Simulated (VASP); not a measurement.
Ag3Pt4 in VASP: the effect of Hubbard term

Slab: Ag3Pt4, a slab with vacuum.

```
CELL_PARAMETERS angstrom
2.79535 0.00000 0.00000
-1.39767 2.42084 0.00000
0.00000 0.00000 29.23949
ATOMIC_POSITIONS crystal
Pt 0.33333 0.66667 0.25650
Pt 0.00000 0.00000 0.41883
Pt 0.66667 0.33333 0.58117
Pt 0.33333 0.66667 0.74350
Ag 0.66667 0.33333 0.33767
Ag 0.33333 0.66667 0.50000
Ag 0.00000 0.00000 0.66233
```

Alike in all runs:

| Property | Result |
| --- | --- |
| Program | VASP 6.6.1 |
| Task | single point |
| Functional | PBEsol |
| Potentials or basis | VASP PAW PBE potentials, release 64 (Pt, Ag) |
| Cutoff | 520 eV |
| k mesh | 8 × 8 × 1 |
| Occupations | fermi-dirac, width 0.05 eV |
| Spin | no spin polarisation |
| Dipole correction | yes |
| Further INCAR settings | ALGO = Fast; EDIFF = 1e-06 |

```csv
Hubbard term,largest force (eV/Å)
none,0.29
"Ag d U = 2 eV, Pt d U = 2 eV",0.42
"Ag d U = 3 eV, Pt d U = 3 eV",0.49
"Ag d U = 4 eV, Pt d U = 4 eV",0.56
"Ag d U = 5 eV, Pt d U = 5 eV",?
"Ag d U = 6 eV, Pt d U = 6 eV",0.73
"Ag d U = 8 eV, Pt d U = 8 eV",0.93
```

Question: What does the run with Hubbard term Ag d U = 5 eV, Pt d U = 5 eV give?

Answer: Largest force 0.64 eV/Å.

Worked out: A parabola through the other rows of the largest force, of slope 0.0853 eV/Å per eV there, gives 0.65 eV/Å, against the run's 0.64.

Caveats: the PAW data sets were made with another functional, which shifts forces and pressure a little; U without spin polarisation on a metal has little footing (some runs); the U is typed as a test and isn't derived for this compound (some runs).

Wall times with 7 atoms in the input: PBEsol single point, 4 min; PBEsol+U single point (6 runs), 3.6 to 4.6 min each. They ran on one MPI rank of Intel Xeon Platinum 8375C (Ice Lake). Launch command: `mpirun -np 1 vasp_std > vasp.out`. The times give a sense of scale, and aren't a controlled comparison. The hosts were shared with other jobs, which can slow a run.
